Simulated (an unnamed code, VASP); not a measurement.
## MoP: VASP beside the unnamed code

Wanted: the spread between two codes on one cell, functional and k mesh. The structure shown comes from an earlier run, which isn't shown and may have moved the atoms alone.

Calculated with the unnamed code; plane waves, with VASP 6.6.1 beside it; LDA.

### Step 1. Set-up

Symmetry: P-6m2, No. 187, hexagonal system. The conventional cell has a = 3.211 Å, b = 3.211 Å, c = 3.165 Å, α = 90.00°, β = 90.00°, γ = 120.00°. Nearest to Mo lie 6 P at 2.44 Å. Nearest to P lie 6 Mo at 2.44 Å. Farther neighbours are not listed.

### Step 2. The unnamed code: elastic constants, LDA, pair 1

The unnamed code runs on its default PAW (the set named soft_2) files.

Elastic constants are differences of stresses under small strains, so they test the stress and the mesh.

Input file input.yaml:

```yaml
crystal:
  lattice:
    - [3.2109977856, 0.0, 0.0]
    - [-1.6054988928, 2.7808056538, 0.0]
    - [0.0, 0.0, 3.1654405715]
  atoms:
    - { symbol: Mo, position: [0.0, 0.0, 0.0] }
    - { symbol: P, position: [0.3333333333, 0.6666666667, 0.5] }
kpoints:
  mp_grid: { grid: [12, 12, 12] }
hamiltonian:
  xc: lda
scf:
  occupations: { method: gaussian, width: 0.1 }
output:
  forces: true
  stress: true
  eigenvalues: true
basis:
  ecutwfc: 180.0
elastic:
  mode: relaxed_ion
  stencil: two_point
```

Launch:

```
$ dft run input.yaml --threads 4 --pin off --max-ram 8192MiB --backend cpu --events-out ev --progress --plain --runs-dir out
```

Numbers of over 12 decimals in the logs are rounded to 6 here.

The log of the run:

```text
Warning: basis.ecutwfc = 180 eV is below the records' recommended 420 eV, and the density's cutoff is lower with it unless basis.ecutrho_ratio is high enough to keep the records' density cutoff: compare with a run at a higher cutoff
Engine: dft, aarch64-unknown-linux-gnu
Pseudopotentials: kind: paw
Pseudopotential: Mo, paw, valence charge 14, recommended cutoff 420 eV (normal), Mo.paw
Pseudopotential: P, paw, valence charge 5, recommended cutoff 420 eV (normal), P.paw
Functional definition: SPW92
  exchange = slater_x
  correlation = pw_c
Crystal: 2 atoms, lattice volume = 28.265 Å³
Basis set: ecut = 180 eV, 151 PW (Γ)
Bands: 14, of which v1, the nominal top of the filled ones, is band 10 counted from 1 (9 counted from 0)
Symmetry: 12 space group operations
Space group: P-6m2 (ITA 187), of the structure as read, at distance tolerance 3.0e-5 Å
k-points: 133 of 1728 (time reversal used)
Non-local potential: Mo, projectors of the file, l = 0: 3, l = 1: 2, l = 2: 2, l = 3: 1
Non-local potential: P, projectors of the file, l = 0: 2, l = 1: 2, l = 2: 2
PAW form: soft (Blöchl's): semilocal exchange-correlation on the pseudo side does not see the compensation charge
PAW frozen core: Mo, regenerated for the run's functional, and the local potential with it (the file was generated under x = pbe(κ = 0.804, μ = 0.219515), c = pbe(β = 0.066725))
PAW frozen core: P, regenerated for the run's functional, and the local potential with it (the file was generated under x = pbe(κ = 0.804, μ = 0.219515), c = pbe(β = 0.066725))
PAW one-centre angular grid: Mo, 590 points (default); XC on 64 Gauss nodes
PAW one-centre angular grid: P, 110 points (default); XC on 64 Gauss nodes
Initial density: superposition of atomic densities (neutral atoms: chi_scale 0, normalization atom), corrected by the library's trained network
Initial wavefunctions: pseudopotential atomic-orbital guess
Functional: x = slater, c = lda
SCF iter   1: F=—  HF=-5563.066795 eV  |F-HF|=—  |Δ(HF+E_count)|=         —  Δρ=8.70e-2  dr2=1.43e0  ethr=1.77e-3  ⟨swp⟩=5.0  Hψ=10095  notcnv=0
preconditioner: auto → none  [metal: Δε(μ)=0.038 eV  Ē_g=9.259 eV  σ=0.100 eV  W_gap=0.21  n_scr=8 (ndim 8)  ℏωp=23.2 eV  f_vac=0.000  D(μ)=0.90/eV (n_scr^D=8)  sad-step TF]
SCF iter   2: F=—  HF=-5562.650666 eV  |F-HF|=—  |Δ(HF+E_count)|=   4.16e-1  Δρ=4.84e-2  dr2=5.14e-1  ethr=1.77e-3  ⟨swp⟩=2.6  Hψ=4611  notcnv=0  defer=45
SCF iter   3: F=—  HF=-5562.456344 eV  |F-HF|=—  |Δ(HF+E_count)|=   1.94e-1  Δρ=2.18e-3  dr2=1.27e-3  ethr=1.77e-3  ⟨swp⟩=2.0  Hψ=3628  notcnv=0  defer=45
SCF iter   4: F=—  HF=-5562.456214 eV  |F-HF|=—  |Δ(HF+E_count)|=   1.30e-4  Δρ=4.44e-4  dr2=7.07e-5  ethr=6.67e-6  ⟨swp⟩=2.2  Hψ=3770  notcnv=0  defer=45
SCF iter   5: F=—  HF=-5562.456188 eV  |F-HF|=—  |Δ(HF+E_count)|=   2.62e-5  Δρ=9.29e-5  dr2=1.56e-6  ethr=3.72e-7  ⟨swp⟩=2.2  Hψ=2714  notcnv=0  defer=45
SCF iter   6: F=—  HF=-5562.456187 eV  |F-HF|=—  |Δ(HF+E_count)|=   5.98e-7  Δρ=1.63e-5  dr2=2.41e-8  ethr=8.23e-9  ⟨swp⟩=2.4  Hψ=2951  notcnv=0  defer=45
SCF iter   7: F=—  HF=-5562.456187 eV  |F-HF|=—  |Δ(HF+E_count)|=   3.16e-9  Δρ=2.29e-6  dr2=4.80e-10  ethr=1.27e-10  ⟨swp⟩=2.3  Hψ=2796  notcnv=0  defer=45
SCF iter   8: F=—  HF=-5562.456187 eV  |F-HF|=—  |Δ(HF+E_count)|=  6.73e-11  Δρ=2.01e-7  dr2=3.51e-12  ethr=2.52e-12  ⟨swp⟩=2.7  Hψ=2546  notcnv=0  defer=45
SCF iter   9: F=-5562.456187 eV  HF=-5562.456187 eV  |F-HF|=0.00e0  |Δ(HF+E_count)|=    0.00e0  Δρ=1.52e-8  dr2=8.20e-14  ethr=1.00e-12  ⟨swp⟩=5.5  Hψ=6262  notcnv=0
SCF 1 converged in 9 iterations: F = -5562.456187 eV  dr2 = 8.20e-14
  greatest PAW one-centre occupation: 1.065 electrons in one spin orbital (limit 2), on the Mo atom at site 0 (counted from 0), in its partial waves of l = 1
Crystal: 2 atoms, lattice volume = 28.208 Å³
Symmetry: 4 space group operations
k-points: 301 of 1728 (time reversal used)
Initial density: handed on by an earlier stage of this run
Initial wavefunctions: pseudopotential atomic-orbital guess (no wavefunctions were taken with the density)
iter 1 solved again at ethr=1.55e-5 eV; its pass at ethr=3.10e-3 eV (dr2=2.95e-3 eV) is discarded
[...]
preconditioner: auto → none  [metal: Δε(μ)=0.019 eV  Ē_g=9.066 eV  σ=0.100 eV  W_gap=0.11  n_scr=8 (ndim 8)  ℏωp=23.2 eV  f_vac=0.000  D(μ)=0.97/eV (n_scr^D=8)]
[...]
SCF 17 converged in 9 iterations: F = -5562.460537 eV  dr2 = 3.55e-20
relax step   2: F+E_penalty+E_count = -5562.46053688 eV  Δ(F+E_penalty+E_count) = -1.973e-8 eV  max|allowed force component| = 5.411e-5 eV/Å  Δτ_max = 0.0000 Å  (9 SCF iters, accepted)
[...]
SCF 18 converged in 7 iterations: F = -5562.460537 eV  dr2 = 1.12e-19
relax step   3: F+E_penalty+E_count = -5562.46053688 eV  Δ(F+E_penalty+E_count) = -9.277e-11 eV  max|allowed force component| = 1.072e-5 eV/Å  Δτ_max = 0.0000 Å  (7 SCF iters, accepted)
[...]
SCF iter   1: F=—  HF=-5562.460537 eV  |F-HF|=—  |Δ(HF+E_count)|=         —  Δρ=3.49e-11  dr2=2.12e-19  ethr=1.00e-12  ⟨swp⟩=2.4  Hψ=38458  notcnv=0
iter 2 did not close the SCF: its close was put off for the readings that it lacked (scf_convergence_deferred on its scf_iter line)
SCF iter   2: F=-5562.460537 eV  HF=-5562.460537 eV  |F-HF|=0.00e0  |Δ(HF+E_count)|=  1.82e-12  Δρ=2.08e-11  dr2=1.06e-19  ethr=5.26e-16 (applied; sched 1.00e-12)  ⟨swp⟩=1.5  Hψ=7416  notcnv=0
iter 3 did not close the SCF: its close was put off for the readings that it lacked (scf_convergence_deferred on its scf_iter line)
SCF iter   3: F=-5562.460537 eV  HF=-5562.460537 eV  |F-HF|=0.00e0  |Δ(HF+E_count)|=    0.00e0  Δρ=1.23e-11  dr2=2.56e-20  ethr=5.26e-16 (applied; sched 1.00e-12)  ⟨swp⟩=1.0  Hψ=6664  notcnv=0
iter 4 did not close the SCF: its close was put off for the readings that it lacked (scf_convergence_deferred on its scf_iter line)
SCF iter   4: F=-5562.460537 eV  HF=-5562.460537 eV  |F-HF|=1.82e-12  |Δ(HF+E_count)|=  1.82e-12  Δρ=4.29e-12  dr2=4.84e-21  ethr=5.26e-16 (applied; sched 1.00e-12)  ⟨swp⟩=1.0  Hψ=6664  notcnv=0
iter 5 did not close the SCF: its close was put off for the readings that it lacked (scf_convergence_deferred on its scf_iter line)
SCF iter   5: F=-5562.460537 eV  HF=-5562.460537 eV  |F-HF|=9.09e-13  |Δ(HF+E_count)|=  1.82e-12  Δρ=1.40e-12  dr2=4.80e-22  ethr=5.26e-16 (applied; sched 1.00e-12)  ⟨swp⟩=1.0  Hψ=6664  notcnv=0
SCF iter   6: F=-5562.460537 eV  HF=-5562.460537 eV  |F-HF|=0.00e0  |Δ(HF+E_count)|=    0.00e0  Δρ=4.19e-13  dr2=4.87e-23  ethr=1.00e-12  ⟨swp⟩=1.0  Hψ=15232  notcnv=0
SCF 19 converged in 6 iterations: F = -5562.460537 eV  dr2 = 4.87e-23
SCF converged after 9 iterations
Free energy (F): -5562.456187 eV
Harris-Foulkes:  -5562.456187 eV  (|F-HF|=0.00e0)
Internal energy: -5562.451326 eV  (E = F + TS)
E sigma→0 (E₀):  -5562.453756 eV
Entropy (-TS):   -0.004861 eV (-2.431 meV/atom)
Fermi energy:    17.502712 eV
--- Per-component energies (eV) ---
  E_band       = -68.432683
  E_kinetic    = 519.415895
  E_local      = -993.672794  (includes V_loc(G=0)·N_el)
  E_nonlocal   = 171.714945
  E_hartree    = 338.953324
  E_xc         = -246.873642
  E_vxc        = -294.002870  (∫ρ·V_xc dr)
  E_paw        = -3623.831492  (= ΣΔE_a)
  E_vpaw       = -149.794926  (= ΣTr[D̂ρ^β])
  E_aug_tail   = 0.000410  (compensation charges beyond the density's cutoff)
  E_ewald      = -1728.748141
  E_core_change = 0.590168  (= ΣΔE_core)
  E_smearing   = -0.004861  (= −TS)
  E_closure    = -0.000000  (closes the sum)
  Σ components = -5562.456187   (vs F -5562.456187, Δ=0.00e0)
--- Forces (eV/Å), atoms counted from 1 ---
  atom   1  Mo    -0.00000000    -0.00000000     0.00000000
  atom   2  P      0.00000000    -0.00000000     0.00000000
  max |Σ_I F_I| component: 2.04e-16 eV/Å
--- Stress (GPa, compression-positive) ---
        0.009497      -0.000000       0.000000
       -0.000000       0.009497       0.000000
        0.000000       0.000000      -0.025340
  P = ⅓ Tr σ = -0.0021 GPa (-0.021 kbar)
--- Band table (eV; the first three rows and the last of 133) ---
  k-point 0: bands = [... 6 lower, 14.0451, 14.0451, 16.8442, 17.9413, 17.9413, 21.7420, 21.7420, 23.2418]
  k-point 1: bands = [... 6 lower, 14.1036, 14.1036, 16.7845, 17.6519, 17.6519, 21.9627, 21.9627, 23.3286]
  k-point 2: bands = [... 6 lower, 14.2482, 14.2482, 16.6613, 16.9035, 16.9035, 22.1287, 22.1287, 23.5558]
  k-point 132: bands = [... 6 lower, 11.7668, 14.2961, 16.3053, 19.4701, 21.0868, 21.6737, 22.0630, 22.8072]
--- Elastic constants: 3 strain directions × 2 members + reference (group order 12) ---
  dense FFT box of the reference and of every strained cell: 15×15×15
  strains applied: 11, 33, 23; error gains: componentwise 1.00 (the most a stress slope's error grows in a printed constant), spectral 1.41 (1 for all six strains in a standard setting)
  C = ∂σ_k/∂η_j (tension-positive GPa; Voigt order 11 22 33 23 13 12):
       559.886    184.901    215.737      0.000      0.000      0.000
       184.901    559.886    215.737      0.000      0.000     -0.000
       213.345    213.345    568.776      0.000      0.000     -0.000
         0.000      0.000      0.000    233.833      0.000      0.000
         0.000      0.000      0.000      0.000    233.833      0.000
         0.000     -0.000      0.000      0.000      0.000    187.493
  reference stress σ⁰ (GPa):     -0.009     -0.009      0.025     -0.000     -0.000      0.000
  C* (energy form; C + prestress term) asymmetry max|C*_kj − C*_jk| = 2.357e0 GPa — a small one proves nothing (zero by symmetry where the batch's group is 432, −43m or m−3m); a large one is finite-difference/SCF noise where every solve meets its electron count
  moduli (Voigt/Reuss/Hill, GPa): K = 324.06/323.73/323.90   G = 202.67/199.33/201.00   E = 499.64   ν = 0.243
  mechanically stable: yes (min eigenvalue of sym C = 187.49 GPa)
  the stresses are not corrected for the forces that the relaxations left standing (`elastic.f_tol`)
  strain η (Voigt 11):  stress-route row diagonal C_11 = 559.89 GPa, energy-path curvature d²(F+E_count+ΔE)/dδ²/Ω₀ = 246.15 GPa
         δ    σ_11 (GPa)             F (eV)   n_scf  n_hpsi   n_pw
    -2.000e-3      -1.2911       -5562.4670403       6   53061    174   relax 3 steps, max|allowed force component| 5.37e-7 eV/Å
     2.000e-3       0.9484       -5562.4760309       6   53118    174   relax 3 steps, max|allowed force component| 1.70e-7 eV/Å
  strain η (Voigt 33):  stress-route row diagonal C_33 = 568.78 GPa, energy-path curvature d²(F+E_count+ΔE)/dδ²/Ω₀ = 622.12 GPa
         δ    σ_33 (GPa)             F (eV)   n_scf  n_hpsi   n_pw
    -2.000e-3      -1.2311       -5562.4474277       7   28984    174   relax 0 steps, max|allowed force component| 9.25e-18 eV/Å
     2.000e-3       1.0440       -5562.4659523       6   26367    174   relax 0 steps, max|allowed force component| 4.63e-17 eV/Å
  strain η (Voigt 23):  stress-route row diagonal C_44 = 233.83 GPa, energy-path curvature d²(F+E_count+ΔE)/dδ²/Ω₀ = 21.79 GPa
         δ    σ_23 (GPa)             F (eV)   n_scf  n_hpsi   n_pw
    -2.000e-3      -0.4677       -5562.4605369       6   83967    174   relax 3 steps, max|allowed force component| 1.07e-5 eV/Å
     2.000e-3       0.4677       -5562.4605369       6   83992    174   relax 3 steps, max|allowed force component| 1.07e-5 eV/Å
```

Run time: 21 s. Hardware: 4 threads of Arm Neoverse V2, shared host; peak memory 0.37 GiB.

[end of part 1 of 2]

[Lines on the potential files, build, host, timing and source positions are cut from VASP's logs without a mark.]

[Logs are printed without paths, hosts, clocks, repeated set-up lines and the standing remarks that a program may print on its own settings, such as how far it seeks lower states.]

[Hosts, paths, dates, database ids (printed as entryN), source tags and the programs' standing remarks are cut or masked in the printed files.]

[VASP runs that did not converge can be left out without a line of their own.]
